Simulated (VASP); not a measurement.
# MnHg (Pm-3m) in VASP: single point with PBEsol

Aim: the single point of MnHg with PBEsol.

Everything below comes from runs of VASP 6.6.1. Logs are shortened: lines on timing, memory, paths and dates and some standing lists are left out, and cuts for length are marked.

## 1. The cell of the first run

It takes space group Pm-3m (No. 221, cubic). Conventional cell: a = 3.242 Å, b = 3.242 Å, c = 3.242 Å, α = 90.00°, β = 90.00°, γ = 90.00°. Within 3.7 Å of Mn (site symmetry m-3m) lie 8 Hg at 2.81 Å and 6 Mn at 3.24 Å. Hg (site symmetry m-3m) has 8 Mn at 2.81 Å and 6 Hg at 3.24 Å within 3.7 Å.

## 2. Single point, PBEsol, collinear spin, ferromagnetic start

The input, INCAR:

```
ALGO = Normal
EDIFF = 1E-6
ENCUT = 520
GGA = PS
ISIF = 2
ISMEAR = 0
ISPIN = 2
LASPH = T
LCHARG = F
LMAXMIX = 4
LORBIT = 11
LREAL = F
LWAVE = F
MAGMOM = 4.04 0
NBANDS = 24
NELM = 150
PREC = Accurate
SIGMA = 0.1
```

The input, KPOINTS:

```
k-points
0
Gamma
  14 14 14
```

The input, POSCAR:

```
MnHg
1.0
    3.2423779474      0.0000000000      0.0000000000
    0.0000000000      3.2423779474      0.0000000000
    0.0000000000      0.0000000000      3.2423779474
Mn Hg
1 1
Direct
    0.0000000000      0.0000000000      0.0000000000
    0.5000000000      0.5000000000      0.5000000000
```

Potentials or basis: VASP PAW PBE potentials, release 64 (Mn_pv, Hg).

Command:

```
$ cat potpaw_PBE.64/Mn_pv/POTCAR potpaw_PBE.64/Hg/POTCAR > POTCAR
$ mpirun -np 1 vasp_std > vasp.out
```

OUTCAR:

```text
EDIFF = 1E-6
   ENCUT = 520
   GGA = PS
   ISIF = 2
   ISMEAR = 0
   ISPIN = 2
   LASPH = T
   LORBIT = 11
   LREAL = F
   NELM = 150
   PREC = Accurate

 ion  position               nearest neighbor table
   1  0.000  0.000  0.000-   2 2.81   2 2.81   2 2.81   2 2.81   2 2.81   2 2.81   2 2.81   2 2.81

   2  0.500  0.500  0.500-   1 2.81   1 2.81   1 2.81   1 2.81   1 2.81   1 2.81   1 2.81   1 2.81

  LATTYP: Found a simple cubic cell.
 ALAT       =     3.2423779474

  Lattice vectors:

 A1 = (   3.2423779474,   0.0000000000,   0.0000000000)
 A2 = (   0.0000000000,   3.2423779474,   0.0000000000)
 A3 = (   0.0000000000,   0.0000000000,   3.2423779474)

Analysis of symmetry for initial positions (statically):
=====================================================================
 Subroutine PRICEL returns:
 Original cell was already a primitive cell.

 Routine SETGRP: Setting up the symmetry group for a
 simple cubic supercell.

 Subroutine GETGRP returns: Found 48 space group operations
 (whereof 48 operations were pure point group operations)
 out of a pool of 48 trial point group operations.

The static configuration has the point symmetry O_h .

Analysis of symmetry for dynamics (positions and initial velocities):
=====================================================================
 Subroutine PRICEL returns:
 Original cell was already a primitive cell.

 Routine SETGRP: Setting up the symmetry group for a
 simple cubic supercell.

 Subroutine GETGRP returns: Found 48 space group operations
 (whereof 48 operations were pure point group operations)
 out of a pool of 48 trial point group operations.

The dynamic configuration has the point symmetry O_h .

Analysis of structural, dynamic, and magnetic symmetry:
=====================================================================
 Subroutine PRICEL returns:
 Original cell was already a primitive cell.

 Routine SETGRP: Setting up the symmetry group for a
 simple cubic supercell.

 Subroutine GETGRP returns: Found 48 space group operations
 (whereof 48 operations were pure point group operations)
 out of a pool of 48 trial point group operations.

The overall configuration has the point symmetry O_h .

 Subroutine INISYM returns: Found 48 space group operations
 (whereof 48 operations are pure point group operations),
 and found     1 'primitive' translations

----------------------------------------------------------------------------------------

                                     Primitive cell

  volume of cell :      34.0872

  direct lattice vectors                    reciprocal lattice vectors
     3.242377947  0.000000000  0.000000000     0.308415618  0.000000000  0.000000000
     0.000000000  3.242377947  0.000000000     0.000000000  0.308415618  0.000000000
     0.000000000  0.000000000  3.242377947     0.000000000  0.000000000  0.308415618

  length of vectors
     3.242377947  3.242377947  3.242377947     0.308415618  0.308415618  0.308415618

  position of ions in fractional coordinates (direct lattice)
     0.000000000  0.000000000  0.000000000
     0.500000000  0.500000000  0.500000000

  ion indices of the primitive-cell ions
   primitive index   ion index
                 1           1
                 2           2

----------------------------------------------------------------------------------------

 KPOINTS: k-points

Automatic generation of k-mesh.
 Grid dimensions read from file:
 generate k-points for:   14   14   14

 Generating k-lattice:

  Cartesian coordinates                     Fractional coordinates (reciprocal lattice)
     0.022029687  0.000000000  0.000000000     0.071428571  0.000000000  0.000000000
     0.000000000  0.022029687  0.000000000     0.000000000  0.071428571  0.000000000
     0.000000000  0.000000000  0.022029687     0.000000000  0.000000000  0.071428571

  Length of vectors
     0.022029687  0.022029687  0.022029687

  Shift w.r.t. Gamma in fractional coordinates (k-lattice)
     0.000000000  0.000000000  0.000000000

 Subroutine IBZKPT returns following result:
 ===========================================

 Found    120 irreducible k-points:

 Following reciprocal coordinates:
            Coordinates               Weight
  0.000000  0.000000  0.000000      1.000000
  0.071429  0.000000  0.000000      6.000000
  0.142857  0.000000  0.000000      6.000000
  0.214286  0.000000  0.000000      6.000000
  0.285714  0.000000  0.000000      6.000000
  0.357143  0.000000  0.000000      6.000000
[... 16 lines left out ...]
  0.285714  0.214286  0.000000     24.000000
  0.357143  0.214286  0.000000     24.000000
 [... further k-points ...]
   k-points           NKPTS =    120   k-points in BZ     NKDIM =    120   number of bands    NBANDS=     24
   number of dos      NEDOS =    301   number of ions     NIONS =      2
   total plane-waves  NPLWV =  13824
   dimension x,y,z NGX =    24 NGY =   24 NGZ =   24
   dimension x,y,z NGXF=    48 NGYF=   48 NGZF=   48
   ions per type =               1   1
   NGX,Y,Z   is equivalent  to a cutoff of  12.31, 12.31, 12.31 a.u.
   NGXF,Y,Z  is equivalent  to a cutoff of  24.61, 24.61, 24.61 a.u.
 SYSTEM =  unknown system
   PREC   = accura    normal or accurate (medium, high low for compatibility)
   ISTART =      0    job   : 0-new  1-cont  2-samecut
   ICHARG =      2    charge: 1-file 2-atom 10-const
   ISPIN  =      2    spin polarized calculation?
   LNONCOLLINEAR =      F non collinear calculations
   LSORBIT =      F    spin-orbit coupling
   LASPH  =      T    aspherical Exc in radial PAW
   ENCUT  =  520.0 eV  38.22 Ry    6.18 a.u.   6.03  6.03  6.03*2*pi/ulx,y,z
   NELM   =    150;   NELMIN=  2; NELMDL= -5     # of ELM steps
   EDIFF  = 0.1E-05   stopping-criterion for ELM
   LREAL  =      F    real-space projection
[... 7 lines left out ...]
   TEBEG  =    0.0;   TEEND  =   0.0 temperature during run
   PSTRESS=    0.0 pullay stress
   NELECT =      25.0000    total number of electrons
   NUPDOWN=      -1.0000    fix difference up-down
   EMIN   =  10.00;   EMAX   =-10.00  energy-range for DOS
   EFERMI =   0.00;   METHOD = LEGACY
   ISMEAR =     0;   SIGMA  =   0.10  broadening in eV -4-tet -1-fermi 0-gaus
   EFERMI_NEDOS =   21; number of points for ismear=-14 and -15
   IALGO  =     38    algorithm
   IMIX   =      4    mixing-type and parameters
     AMIX     =   0.40;   BMIX     =  1.00
     AMIX_MAG =   1.60;   BMIX_MAG =  1.00
  volume/ion in A,a.u.               =      17.04       115.02
  Fermi-wavevector in a.u.,A,eV,Ry     =   1.476356  2.789909 29.655640  2.179628
  Thomas-Fermi vector in A             =   2.590893
   LORBIT       =     11    0 simple, 1 ext, 2 COOP (PROOUT), +10 PAW based schemes
   GGA     = PS    functional components
   LHFCALC =     F    Hartree Fock is set to
   AEXX    =    0.0000 exact exchange contribution
   IVDW    =     0    specifies the selected vdW correction
   LEPSILON=     F    determine dielectric tensor
   LRPA    =     F    only Hartree local field effects (RPA)
 spin polarized calculation
 Gauss-broadening in eV      SIGMA  =   0.10
  energy-cutoff  :      520.00
  volume of cell :       34.09
 maximum number of plane-waves:       938
   NGX = 13   NGY = 13   NGZ = 13

 number of electron      25.0000031 magnetization       3.7395459

 Free energy of the ion-electron system (eV)
  ---------------------------------------------------
  ext. energy  EPLUGINS =         0.00000000
  ---------------------------------------------------
  free energy    TOTEN  =        -9.57154929 eV

  energy without entropy =       -9.56005347  energy(sigma->0) =       -9.56580138

 E-fermi :   5.9256     XC(G=0): -12.2047

 val. band max:        5.9242765308   @ k =   0.2857   0.0000   0.0000
 cond. band min:       5.9282542526   @ k =   0.4286   0.1429   0.0000
 fundamental gap:      0.0039777218
 Fermi energy:         5.9256312025

 spin component 1

 k-point     1 :       0.0000    0.0000    0.0000
  band No.  band energies     occupation
      1     -43.8681      1.00000
      2     -43.8681      1.00000
      3     -43.8681      1.00000
      4      -4.1989      1.00000
      5      -2.5981      1.00000
      6      -2.5981      1.00000
[... 16 lines left out ...]
     23      23.3539      0.00000
     24      28.0681      0.00000

 k-point     2 :       0.0714    0.0000    0.0000
  band No.  band energies     occupation
      1     -43.8693      1.00000
      2     -43.8681      1.00000
      3     -43.8681      1.00000
      4      -4.1142      1.00000
      5      -2.5821      1.00000
      6      -2.5560      1.00000
[... 586 lines left out ...]
 k-point    24 :       0.3571    0.2143    0.0000
  band No.  band energies     occupation
      1     -43.8856      1.00000
      2     -43.8754      1.00000
      3     -43.8663      1.00000
      4      -2.5262      1.00000
      5      -2.1815      1.00000
      6      -1.7481      1.00000
[... 16 lines left out ...]
     23      24.8900      0.00000
     24      25.0458      0.00000

 [... further k-points ...]

 spin component 2

 k-point     1 :       0.0000    0.0000    0.0000
  band No.  band energies     occupation
      1     -40.0283      1.00000
      2     -40.0283      1.00000
      3     -40.0283      1.00000
      4      -3.9463      1.00000
      5      -2.5607      1.00000
      6      -2.5607      1.00000
[... 16 lines left out ...]
     23      23.4699      0.00000
     24      28.9476      0.00000

 k-point     2 :       0.0714    0.0000    0.0000
  band No.  band energies     occupation
      1     -40.0296      1.00000
      2     -40.0282      1.00000
      3     -40.0282      1.00000
      4      -3.8624      1.00000
      5      -2.5482      1.00000
      6      -2.5186      1.00000
[... 586 lines left out ...]
 k-point    24 :       0.3571    0.2143    0.0000
  band No.  band energies     occupation
      1     -40.0497      1.00000
      2     -40.0371      1.00000
      3     -40.0260      1.00000
      4      -2.4549      1.00000
      5      -2.0875      1.00000
      6      -1.7457      1.00000
[... 16 lines left out ...]
     23      25.4245      0.00000
     24      25.6028      0.00000

 [... further k-points ...]

------------------------ aborting loop because EDIFF is reached ----------------------------------------

  FORCE on cell =-STRESS in cart. coord.  units (eV):
  Direction    XX          YY          ZZ          XY          YZ          ZX
  --------------------------------------------------------------------------------------
  -------------------------------------------------------------------------------------
  Total        0.1520119      0.1520119      0.1520119      0.0000000     -0.0000000      0.0000000
  in kB        7.1449161      7.1449161      7.1449161      0.0000000     -0.0000000      0.0000000
  external PRESSURE =       7.1449161 kB  Pullay stress =       0.0000000 kB

 VOLUME and BASIS-vectors are now :
 -----------------------------------------------------------------------------
  energy-cutoff  :      520.00
  volume of cell :       34.09
      direct lattice vectors                 reciprocal lattice vectors
     3.242377947  0.000000000  0.000000000     0.308415618  0.000000000  0.000000000
     0.000000000  3.242377947  0.000000000     0.000000000  0.308415618  0.000000000
     0.000000000  0.000000000  3.242377947     0.000000000  0.000000000  0.308415618

 POSITION                                       TOTAL-FORCE (eV/Angst)
 -----------------------------------------------------------------------------------
      0.00000      0.00000      0.00000         0.000000      0.000000      0.000000
      1.62119      1.62119      1.62119         0.000000      0.000000      0.000000
 -----------------------------------------------------------------------------------
    total drift:                                0.000000      0.000000     -0.000000

  FREE ENERGIE OF THE ION-ELECTRON SYSTEM (eV)
  ---------------------------------------------------
  free  energy   TOTEN  =        -9.5715492881 eV

  energy  without entropy=       -9.5600534706  energy(sigma->0) =       -9.56580138

 total charge

# of ion       s       p       d       tot
------------------------------------------
    1        0.260   6.197   5.010  11.467
    2        0.819   0.570   9.251  10.640
--------------------------------------------------
tot          1.079   6.767  14.262  22.108

 magnetization (x)

# of ion       s       p       d       tot
------------------------------------------
    1        0.022   0.013   3.629   3.665
    2       -0.048  -0.058   0.049  -0.057
--------------------------------------------------
tot         -0.026  -0.045   3.679   3.608
```

Wall time 41 s (1 thread of Intel Xeon 6975P-C (Granite Rapids), shared host); peak memory 0.26 GiB.

What came out:

```yaml
Free_energy: -9.5715 eV
Pressure: 0.7 GPa
Net_moment: 3.74 μB per cell
Site_moments: Mn +3.67; Hg -0.06 μB
Valence_electrons_inside_the_program's_atomic_spheres: Mn 11.47; Hg 10.64
```

Levels at points of the mesh, in eV from the Fermi level:
Spin up:
```
           k point  band 11  band 12  band 13  band 14  band 15  band 16  band 17  band 18
(0.00, 0.00, 0.00)    -2.76    -1.82    -1.82    -1.82     5.11     5.11     5.11     9.56
(0.50, 0.00, 0.00)    -3.21    -2.64    -2.64    -2.08    -1.30    10.62    10.62    11.32
(0.50, 0.50, 0.00)    -1.83    -1.83    -1.81    -1.81    -1.75     1.07     3.43    12.15
(0.50, 0.50, 0.50)    -3.77    -1.72    -1.72     0.76     4.43     4.43     4.43     5.02
```
Spin down:
```csv
k point,band 9,band 10,band 11,band 12,band 13,band 14
"(0.00, 0.00, 0.00)",-7.12,0.27,0.27,1.57,1.57,1.57
"(0.50, 0.00, 0.00)",-4.96,-4.70,-0.18,0.40,0.40,1.34
"(0.50, 0.50, 0.00)",-3.50,-1.52,-1.52,0.49,1.41,1.41
"(0.50, 0.50, 0.50)",-1.75,-1.75,-1.75,0.67,1.98,1.98
```

Caveat: the PAW data sets were made with another functional, which shifts forces and pressure a little; spin-orbit coupling is left out, which moves the levels of the heavy elements.
